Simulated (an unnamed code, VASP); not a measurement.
## As in two plane-wave programs

Aim: how closely do two programs agree when they are given the same cell, functional and k mesh? The cell is taken from a series of runs on this material, whose earlier steps may have relaxed, scaled, displaced or heated it; both programs get it as it stands.

Method: plane waves, with VASP 6.6.1 beside it; PBEsol, in the unnamed code.

### 1. Set-up

It takes space group Fmmm (No. 69, orthorhombic). The conventional cell has a = 5.377 Å, b = 5.377 Å, c = 10.754 Å, α = 90.00°, β = 90.00°, γ = 90.00°. Nearest to As lie 5 As at 2.41 to 2.70 Å.

Structure file:

```
As
1.0
     0.00000   -2.68858   -2.68858
     0.00000   -2.68858    2.68858
    -5.37716   -2.68858    0.00000
As
4
Direct
  0.34896 0.90104 0.25000
  0.90104 0.34896 0.25000
  0.15104 0.59896 0.75000
  0.59896 0.15104 0.75000
```

### 2. VASP: single point, PBEsol, pair 1

With cell and atoms fixed, the geometry can't cause a difference; cores, projectors, grids and the points listed under the comparison can.

Lines of VASP's logs that name or quote its potential files are left out.

Contents of INCAR:

```
SYSTEM = As
PREC = Accurate
ENCUT = 600
EDIFF = 1E-06
NELM = 120
ISMEAR = 1
SIGMA = 0.15
LREAL = .FALSE.
ALGO = Normal
GGA = PS
NBANDS = 37
LORBIT = 11
LWAVE = .FALSE.
LCHARG = .FALSE.
ISIF = 2
LASPH = .TRUE.
GGA_COMPAT = .FALSE.
KPAR = 2
```

Contents of POSCAR:

```
As
1.0
    0.0000000000     -2.6885784294     -2.6885784294
    0.0000000000     -2.6885784294      2.6885784294
   -5.3771568589     -2.6885784294      0.0000000000
As
4
Direct
    0.3489639360      0.9010360640      0.2500000000
    0.9010360640      0.3489639360      0.2500000000
    0.1510360640      0.5989639360      0.7500000000
    0.5989639360      0.1510360640      0.7500000000
```

Contents of KPOINTS:

```
Automatic mesh
0
Gamma
10 10 10
0 0 0
```

PAW data sets: As_d (PBE family, release 64).

The run is started by

```bash
$ mpirun -np 2 vasp_std
```

Numbers of over 12 decimals in the logs are rounded to 6 here.

Log:

```text
[banner, memory and clock lines left out]
running    2 mpi-ranks, on    1 nodes
 distrk:  each k-point on    1 cores,    2 groups
 distr:  one band on    1 cores,    1 groups

 POSCAR found type information on POSCAR As
 POSCAR found :  1 types and       4 ions
|                                                                             |
|               ----> ADVICE to this user running VASP <----                  |
|                                                                             |
|     You enforced a specific xc type in the INCAR file but a different       |
|     [... a line on the potential file left out ...]
|     I HOPE YOU KNOW WHAT YOU ARE DOING!                                     |
|                                                                             |

 LDA part: xc-table for (Slater+PW92), standard interpolation
 POSCAR, INCAR and KPOINTS ok, starting setup
 FFT: planning ... GRIDC
 FFT: planning ... GRID_SOFT
 FFT: planning ... GRID
 WAVECAR not read
 entering main loop
       N       E                     dE             d eps       ncg     rms          rms(c)
DAV:   1     0.565191770846E+03    0.56519E+03   -0.27028E+04 16650   0.864E+03
DAV:   2     0.830406672766E+02   -0.48215E+03   -0.46761E+03 12662   0.123E+03
DAV:   3    -0.114749358895E+02   -0.94516E+02   -0.91415E+02 12970   0.227E+02
DAV:   4    -0.199425316499E+02   -0.84676E+01   -0.81469E+01 15118   0.729E+01
DAV:   5    -0.202051989237E+02   -0.26267E+00   -0.26145E+00 14442   0.155E+01    0.575E+00
DAV:   6    -0.201635307417E+02    0.41668E-01   -0.66315E-02 14973   0.225E+00    0.330E+00
DAV:   7    -0.201404730371E+02    0.23058E-01   -0.25110E-02 14994   0.144E+00    0.130E-01
DAV:   8    -0.201407856048E+02   -0.31257E-03   -0.31646E-03 14305   0.741E-01    0.541E-02
DAV:   9    -0.201408087165E+02   -0.23112E-04   -0.14782E-04 16600   0.112E-01    0.137E-02
DAV:  10    -0.201408078167E+02    0.89982E-06   -0.18161E-05 15216   0.596E-02    0.455E-03
DAV:  11    -0.201408081348E+02   -0.31806E-06   -0.18120E-06 11162   0.101E-02
   1 F= -.20140808E+02 E0= -.20141373E+02  d E =0.169373E-02
```

OUTCAR, selected parts (step 2):

```text
ion  position               nearest neighbor table
   1  0.349  0.901  0.250-   2 2.41   4 2.69   2 2.70   2 2.70   3 2.70
   2  0.901  0.349  0.250-   1 2.41   3 2.69   1 2.70   1 2.70   4 2.70
   3  0.151  0.599  0.750-   4 2.41   2 2.69   4 2.70   4 2.70   1 2.70
   4  0.599  0.151  0.750-   3 2.41   1 2.69   3 2.70   3 2.70   2 2.70

  LATTYP: Found a body centered tetragonal cell.
 ALAT       =     3.8022240784
 C/A-ratio  =     2.8284271248

 Subroutine GETGRP returns: Found  8 space group operations
 (whereof  4 operations were pure point group operations)

The static configuration has the point symmetry C_2v.
 The point group associated with its full space group is D_2h.

 Found    171 irreducible k-points:

   k-points           NKPTS =    171   k-points in BZ     NKDIM =    171   number of bands    NBANDS=     37

   dimension x,y,z NGX =    30 NGY =   30 NGZ =   48
   dimension x,y,z NGXF=    60 NGYF=   60 NGZF=   96

   ENCUT  =  600.0 eV  44.10 Ry    6.64 a.u.   7.59  7.59 12.01*2*pi/ulx,y,z

   NELECT =      60.0000    total number of electrons

 k-points in reciprocal lattice and weights: Automatic mesh
   0.00000000  0.00000000  0.00000000       0.001
   0.10000000  0.00000000 -0.00000000       0.008
   0.20000000  0.00000000 -0.00000000       0.008
   0.30000000  0.00000000  0.00000000       0.008
   0.40000000  0.00000000  0.00000000       0.008
   0.50000000  0.00000000 -0.00000000       0.004
   0.10000000  0.10000000 -0.00000000       0.004
   0.10000000 -0.10000000 -0.10000000       0.004
   0.20000000  0.10000000  0.00000000       0.008
[...]
-0.10000000  0.10000000  0.50000000       0.002
   0.00000000  0.00000000  0.50000000       0.001

 average (electrostatic) potential at core
       1 -32.8458       2 -32.8458       3 -32.8458       4 -32.8458

 E-fermi :   4.2870

 k-point     1 :       0.0000    0.0000    0.0000
  band No.  band energies     occupation
    ...
     25      -3.0029      2.00000
     26       0.5671      2.00000
     27       0.7135      2.00000
     28       0.9581      2.00000
     29       0.9717      2.00000
     30       6.4004     -0.00000
     31       6.9112     -0.00000
     32       7.3304      0.00000
     33       7.4028      0.00000
     34       8.0419      0.00000
    ...

 k-point     2 :       0.1000    0.0000   -0.0000
  band No.  band energies     occupation
    ...
     25      -2.8247      2.00000
     26       0.6120      2.00000
     27       0.9593      2.00000
     28       1.0017      2.00000
     29       1.3361      2.00000
     30       6.4204     -0.00000
     31       6.5056     -0.00000
     32       7.2813     -0.00000
     33       7.7447      0.00000
     34       8.0353      0.00000
    ...

 k-point     3 :       0.2000    0.0000   -0.0000
  band No.  band energies     occupation
    ...
     25      -2.3599      2.00000
     26       0.7945      2.00000
     27       1.2680      2.00000
     28       1.5132      2.00000
     29       2.0089      2.00000
     30       5.1755     -0.00000
     31       6.1979     -0.00000
     32       6.8320     -0.00000
     33       7.6162      0.00000
     34       7.8690      0.00000
    ...

  Total        1.6899034      0.2634570      3.7917606      0.0000000      0.0000000      0.0000000
  in kB       34.8292684      5.4299039     78.1489912      0.0000000      0.0000000      0.0000000
  external PRESSURE =      39.4693879 kB  Pullay stress =       0.0000000 kB

  energy-cutoff  :      600.00
  volume of cell :       77.74
      direct lattice vectors                 reciprocal lattice vectors
     0.000000000 -2.688578429 -2.688578429     0.092985943 -0.185971886 -0.185971886
     0.000000000 -2.688578429  2.688578429     0.092985943 -0.185971886  0.185971886
    -5.377156859 -2.688578429  0.000000000    -0.185971886  0.000000000  0.000000000

 POSITION                                       TOTAL-FORCE (eV/Angst)
 -----------------------------------------------------------------------------------
     -1.34429     -4.03287      1.48429        -0.193817     -0.000000     -0.507984
     -1.34429     -4.03287     -1.48429        -0.193817      0.000000      0.507984
     -4.03287     -4.03287      1.20429         0.193817      0.000000      0.507984
     -4.03287     -4.03287     -1.20429         0.193817      0.000000     -0.507984
 -----------------------------------------------------------------------------------
    total drift:                                0.000000     -0.000000     -0.000000

  FREE ENERGIE OF THE ION-ELECTRON SYSTEM (eV)
  ---------------------------------------------------
  free  energy   TOTEN  =       -20.1408081348 eV

  energy  without entropy=      -20.1425018689  energy(sigma->0) =      -20.14137271

 total charge
# of ion       s       p       d       tot
------------------------------------------
    1        1.531   1.866  10.099  13.496
    2        1.531   1.866  10.099  13.496
    3        1.531   1.866  10.099  13.496
    4        1.531   1.866  10.099  13.496
--------------------------------------------------
tot          6.123   7.466  40.396  53.985

[... 3 further parts left out ...]
```

The run ends at a pressure of 3.95 GPa, with forces up to 0.54 eV/Å.

### 3. The unnamed code: single point, PBEsol, pair 1

The unnamed code runs on its default PAW (the set named soft_2) files.

The same cell, functional, mesh and smearing now go to the unnamed code, which takes its cutoff from its data sets.

Contents of input.yaml:

```yaml
crystal:
  lattice:
    - [0.0, -2.6885784294, -2.6885784294]
    - [0.0, -2.6885784294, 2.6885784294]
    - [-5.3771568589, -2.6885784294, 0.0]
  atoms:
    - { symbol: As, position: [0.348963936, 0.901036064, 0.25] }
    - { symbol: As, position: [0.901036064, 0.348963936, 0.25] }
    - { symbol: As, position: [0.151036064, 0.598963936, 0.75] }
    - { symbol: As, position: [0.598963936, 0.151036064, 0.75] }
kpoints:
  mp_grid: { grid: [10, 10, 10] }
hamiltonian:
  xc: pbesol
scf:
  occupations: { method: methfessel_paxton, width: 0.15 }
output:
  forces: true
  stress: true
  eigenvalues: true
```

The run is started by

```bash
$ dft run input.yaml --threads 4 --pin off --max-ram 7168MiB --backend cpu --events-out ev --progress --plain --runs-dir out
```

Log:

```text
Engine: dft, aarch64-unknown-linux-gnu
Pseudopotentials: kind: paw
Pseudopotential: As, paw, valence charge 15, recommended cutoff 420 eV (normal), As.paw
Functional definition: PBEsol
  exchange = pbesol_x
  correlation = pbesol_c
Crystal: 4 atoms, lattice volume = 77.737 Å³
Basis set: ecut = 420 eV, 1517 PW (Γ), exchange–correlation on 54×54×90 points (8 copies of the dense FFT grid, shifted against one another)
Bands: 36, of which v1, the nominal top of the filled ones, is band 30 counted from 1 (29 counted from 0)
Symmetry: 8 space group operations
Space group: Fmmm (ITA 69), of the structure as read, at distance tolerance 4.3e-5 Å
k-points: 171 of 1000
Non-local potential: As, projectors of the file, l = 0: 2, l = 1: 2, l = 2: 3, l = 3: 1
PAW form: soft (Blöchl's): semilocal exchange-correlation on the pseudo side does not see the compensation charge
PAW frozen core: As, regenerated for the run's functional, and the local potential with it (the file was generated under x = pbe(κ = 0.804, μ = 0.219515), c = pbe(β = 0.066725))
PAW one-centre angular grid: As, 590 points (default); XC on 64 Gauss nodes
Initial density: superposition of atomic densities (neutral atoms: chi_scale 0, normalization atom), corrected by the library's trained network
Initial wavefunctions: pseudopotential atomic-orbital guess
Functional: x = pbesol(κ = 0.804, μ = 0.123457), c = pbesol(β = 0.046)
SCF iter   1: F=—  HF=-19251.741862 eV  |F-HF|=—  |Δ(HF+E_count)|=         —  Δρ=1.88e-3  dr2=3.31e-3  ethr=1.77e-3  ⟨swp⟩=5.4  Hψ=22858  notcnv=0
preconditioner: auto → Kerker (q_TF=auto, 2.613 Å⁻¹)  [metal: Δε(μ)=0.025 eV  Ē_g=9.722 eV  σ=0.150 eV  W_gap=0.14  n_scr=32 (ndim 8)  ℏωp=18.8 eV  f_vac=0.002  D(μ)=0.83/eV (n_scr^D=2)]
SCF iter   2: F=—  HF=-19251.739908 eV  |F-HF|=—  |Δ(HF+E_count)|=   1.95e-3  S|Δr|=    0.00e0  Δρ=1.15e-3  dr2=1.56e-3  ethr=5.51e-6  ⟨swp⟩=2.0  Hψ=10989  notcnv=0
SCF iter   3: F=—  HF=-19251.739784 eV  |F-HF|=—  |Δ(HF+E_count)|=   1.24e-4  S|Δr|=    0.00e0  Δρ=5.43e-4  dr2=5.12e-4  ethr=2.59e-6  ⟨swp⟩=1.7  Hψ=6173  notcnv=0
SCF iter   4: F=—  HF=-19251.739693 eV  |F-HF|=—  |Δ(HF+E_count)|=   9.13e-5  S|Δr|=    0.00e0  Δρ=1.50e-4  dr2=3.14e-5  ethr=8.54e-7  ⟨swp⟩=2.0  Hψ=7074  notcnv=0
SCF iter   5: F=—  HF=-19251.739692 eV  |F-HF|=—  |Δ(HF+E_count)|=   8.48e-7  S|Δr|=    0.00e0  Δρ=3.12e-5  dr2=1.41e-6  ethr=5.23e-8  ⟨swp⟩=2.0  Hψ=7263  notcnv=0
SCF iter   6: F=—  HF=-19251.739692 eV  |F-HF|=—  |Δ(HF+E_count)|=   1.50e-7  S|Δr|=    0.00e0  Δρ=9.41e-6  dr2=1.08e-7  ethr=2.35e-9  ⟨swp⟩=2.0  Hψ=7123  notcnv=0
SCF iter   7: F=-19251.739692 eV  HF=-19251.739692 eV  |F-HF|=1.06e-10  |Δ(HF+E_count)|=   2.90e-8  S|Δr|=    0.00e0  Δρ=2.86e-6  dr2=8.03e-9  ethr=1.67e-10  ⟨swp⟩=6.8  Hψ=22028  notcnv=0
SCF 1 converged in 7 iterations: F = -19251.739692 eV  dr2 = 8.03e-9
  greatest PAW one-centre occupation: 0.999 electrons in one spin orbital (limit 2), on the As atom at site 2 (counted from 0), in its partial waves of l = 2
SCF converged after 7 iterations
Stability not checked: this state was not tested for a lower state beside it, because cold or Methfessel-Paxton smearing, or corrected tetrahedra, fill the levels in a way that the test cannot read (fill_not_monotonic; see scf.lower_state_search)
Free energy (F): -19251.739692 eV
Harris-Foulkes:  -19251.739692 eV  (|F-HF|=1.06e-10)
Internal energy: -19251.741362 eV  (E = F + TS)
E sigma→0 (E₀):  -19251.740109 eV
Entropy (-TS):   0.001669 eV (0.417 meV/atom)
Fermi energy:    11.988049 eV
--- Per-component energies (eV) ---
  E_band       = -851.693704
  E_kinetic    = 414.180385
  E_local      = -6215.923754  (includes V_loc(G=0)·N_el)
  E_nonlocal   = -2673.026846
  E_hartree    = 3507.850707
  E_xc         = -316.892500
  E_vxc        = -319.628633  (∫ρ·V_xc dr)
  E_paw        = -7170.304543  (= ΣΔE_a)
  E_vpaw       = 927.006578  (= ΣTr[D̂ρ^β])
  E_aug_tail   = 0.000028  (compensation charges beyond the density's cutoff)
  E_ewald      = -6801.490553
  E_core_change = 3.865715  (= ΣΔE_core)
  E_smearing   = 0.001669  (= −TS)
  E_closure    = 0.000000  (closes the sum)
  Σ components = -19251.739692   (vs F -19251.739692, Δ=0.00e0)
--- Forces (eV/Å), atoms counted from 1 ---
  atom   1  As    -0.19317783     0.00000000    -0.51009836
  atom   2  As    -0.19317783     0.00000000     0.51009836
  atom   3  As     0.19317783     0.00000000     0.51009836
  atom   4  As     0.19317783     0.00000000    -0.51009836
  max |Σ_I F_I| component: 0.00e0 eV/Å
--- Stress (GPa, compression-positive) ---
        3.345331       0.000000       0.000000
        0.000000       0.401144       0.000000
        0.000000       0.000000       7.752898
  P = ⅓ Tr σ = 3.8331 GPa (38.331 kbar)
--- Band table (eV; the first three rows and the last of 171) ---
  k-point 0: bands = [... 26 lower, 8.4178, 8.6617, 8.6751, 14.1070, 14.6172, 15.0299, 15.1026, 15.7458, ... 2 higher]
  k-point 1: bands = [... 26 lower, 8.3237, 8.7296, 9.0556, 13.7178, 13.9669, 14.7892, 15.1034, 16.4587, ... 2 higher]
  k-point 2: bands = [... 26 lower, 8.0410, 9.1118, 9.4547, 12.4675, 13.7505, 13.7604, 15.0940, 16.5866, ... 2 higher]
  k-point 170: bands = [... 26 lower, 6.4959, 7.4970, 7.5018, 12.2959, 12.3379, 14.2089, 16.8520, 18.1694, ... 2 higher]
```

Wall time 5.3 s (4 threads of Arm Neoverse V1, shared host); peak memory 0.6 GiB.

The column dr2 measures how far the density is from self-consistency, as an energy; F and HF (Harris–Foulkes) agree once it is small.

The run ends at a pressure of 3.83 GPa, with forces up to 0.55 eV/Å.

### 4. Comparison

Known differences besides the potentials themselves: VASP's data sets are picked here by the valence electrons of the unnamed code's; the cutoff is 420 eV in the unnamed code and 600 eV in VASP; the unnamed code makes its cores anew for this functional, VASP keeps those of its PBE data sets. Total energies have different zeros and are not compared.

Both answers:

```csv
quantity,unnamed code,VASP,difference
pressure (GPa),3.83,3.95,-0.11
```

Forces (eV/Å; atoms numbered as in POSCAR):

```csv
atom,"unnamed code x, y, z","VASP x, y, z"
As1,"-0.193, 0.000, -0.510","-0.194, 0.000, -0.508"
As2,"-0.193, 0.000, 0.510","-0.194, 0.000, 0.508"
As3,"0.193, 0.000, 0.510","0.194, 0.000, 0.508"
As4,"0.193, 0.000, -0.510","0.194, 0.000, -0.508"
```

The forces differ by 1.3 meV/Å r.m.s., which is 0.4 % of the r.m.s. force of 0.314 eV/Å (both taken over all components).

### 5. The unnamed code: single point, PBEsol, pair 2

A single point takes one fixed geometry, so differences don't come from the geometry; what else differs is listed under the comparison.

The cell is taken from a series of runs on this material, whose earlier steps may have relaxed, scaled, displaced or heated it; both programs get it as it stands.

input.yaml, the sections that differ from step 3:

```yaml
crystal:
  lattice:
    - [0.0, -2.6885784294, -2.6885784294]
    - [0.0, -2.6885784294, 2.6885784294]
    - [-5.3771568589, -2.6885784294, 0.0]
  atoms:
    - { symbol: As, position: [0.3644798415, 0.875, 0.25] }
    - { symbol: As, position: [0.8855201585, 0.375, 0.25] }
    - { symbol: As, position: [0.125, 0.625, 0.75] }
    - { symbol: As, position: [0.625, 0.125, 0.75] }
# kpoints, hamiltonian, scf, output: as in step 3
```

Log:

```text
[...]
Crystal: 4 atoms, lattice volume = 77.737 Å³
Basis set: ecut = 420 eV, 1517 PW (Γ), exchange–correlation on 54×54×90 points (8 copies of the dense FFT grid, shifted against one another)
Bands: 36, of which v1, the nominal top of the filled ones, is band 30 counted from 1 (29 counted from 0)
Symmetry: 8 space group operations
[...]
k-points: 171 of 1000
[...]
k-point 0: bands = [... 26 lower, 8.5068, 8.5074, 8.5221, 14.9619, 14.9657, 15.2251, 15.3752, 16.0477, ... 2 higher]
  k-point 1: bands = [... 26 lower, 8.1714, 8.8792, 8.9002, 13.6082, 14.8979, 15.3660, 15.7452, 16.1080, ... 2 higher]
  k-point 2: bands = [... 26 lower, 7.8898, 9.2747, 9.2968, 12.3517, 13.9602, 14.5824, 16.1101, 16.2318, ... 2 higher]
  k-point 170: bands = [... 26 lower, 6.6729, 7.0802, 8.5606, 9.6048, 14.9105, 15.2482, 15.8902, 16.6420, ... 2 higher]
[key lines of the parts left out:]
SCF converged after 6 iterations
Free energy (F): -19251.788838 eV
Fermi energy:    11.921315 eV
P = ⅓ Tr σ = 0.2827 GPa (2.827 kbar)
```

Elapsed: 5.7 s, on 4 threads of Arm Neoverse V1, shared host; peak memory 0.6 GiB.

The run ends at a pressure of 0.28 GPa, with forces up to 0.0069 eV/Å.

### 6. VASP: single point, PBEsol, pair 2

The same cell, functional, mesh and smearing now go to VASP, with its own data sets.

INCAR: that of step 2 with these lines changed.

```diff
@@ -2,3 +2,3 @@
 PREC = Accurate
-ENCUT = 600
+ENCUT = 500
 EDIFF = 1E-06
@@ -10,3 +10,3 @@
 GGA = PS
-NBANDS = 37
+NBANDS = 16
 LORBIT = 11
```

Contents of POSCAR:

```
As
1.0
    0.0000000000     -2.6885784294     -2.6885784294
    0.0000000000     -2.6885784294      2.6885784294
   -5.3771568589     -2.6885784294      0.0000000000
As
4
Direct
    0.3644798415      0.8750000000      0.2500000000
    0.8855201585      0.3750000000      0.2500000000
    0.1250000000      0.6250000000      0.7500000000
    0.6250000000      0.1250000000      0.7500000000
```

KPOINTS is that of step 2.

The projector-augmented-wave data sets are As (PBE family, release 64).

The run is started by

```bash
$ mpirun -np 2 vasp_std
```

Log:

```text
[banner, memory and clock lines left out]
running    2 mpi-ranks, on    1 nodes
[...]
[... a notice as in an earlier step ...]

 LDA part: xc-table for (Slater+PW92), standard interpolation
 POSCAR, INCAR and KPOINTS ok, starting setup
[...]
entering main loop
       N       E                     dE             d eps       ncg     rms          rms(c)
DAV:   1     0.691812489209E+02    0.69181E+02   -0.80931E+03  5472   0.103E+03
DAV:   2    -0.160209362931E+02   -0.85202E+02   -0.82518E+02  7688   0.159E+02
DAV:   3    -0.201311506670E+02   -0.41102E+01   -0.40784E+01  6800   0.376E+01
DAV:   4    -0.201566144567E+02   -0.25464E-01   -0.25433E-01  6848   0.330E+00
[...]
DAV:   8    -0.201412366306E+02   -0.71013E-04   -0.94244E-05  7144   0.680E-02    0.135E-02
DAV:   9    -0.201412404258E+02   -0.37952E-05   -0.39782E-06  6832   0.144E-02    0.274E-03
DAV:  10    -0.201412404890E+02   -0.63226E-07   -0.37073E-07  4712   0.389E-03
   1 F= -.20141240E+02 E0= -.20141016E+02  d E =-.674665E-03
```

From OUTCAR (step 6):

```text
  Total        0.3490201      0.2759713      0.2759713      0.0000000      0.0316007     -0.0000000
  in kB        7.1933779      5.6878269      5.6878269      0.0000000      0.6512966     -0.0000000
  external PRESSURE =       6.1896772 kB  Pullay stress =       0.0000000 kB

 POSITION                                       TOTAL-FORCE (eV/Angst)
 -----------------------------------------------------------------------------------
     -1.34429     -4.00458      1.37257        -0.000000     -0.004631     -0.004631
     -1.34429     -4.06115     -1.37257         0.000000      0.004631      0.004631
     -4.03287     -4.03287      1.34429        -0.000000      0.000000     -0.000000
     -4.03287     -4.03287     -1.34429        -0.000000     -0.000000     -0.000000
 -----------------------------------------------------------------------------------
    total drift:                                0.000000     -0.000000     -0.000000

  FREE ENERGIE OF THE ION-ELECTRON SYSTEM (eV)
  ---------------------------------------------------
  free  energy   TOTEN  =       -20.1412404890 eV

  energy  without entropy=      -20.1405658236  energy(sigma->0) =      -20.14101560

[... 3 further parts left out ...]
[key lines of the parts left out:]
E-fermi :   6.0711
```

The run ends at a pressure of 0.62 GPa, with forces up to 0.0065 eV/Å.

(Continued in part 2 of 2.)

[Lines on the potential files, build, host, timing and source positions are cut from VASP's logs without a mark.]

[Logs are printed without paths, hosts, clocks, repeated set-up lines and the standing remarks that a program may print on its own settings, such as how far it seeks lower states.]

[Hosts, paths, dates, database ids (printed as entryN), source tags and the programs' standing remarks are cut or masked in the printed files.]

[VASP runs that did not converge can be left out without a line of their own.]
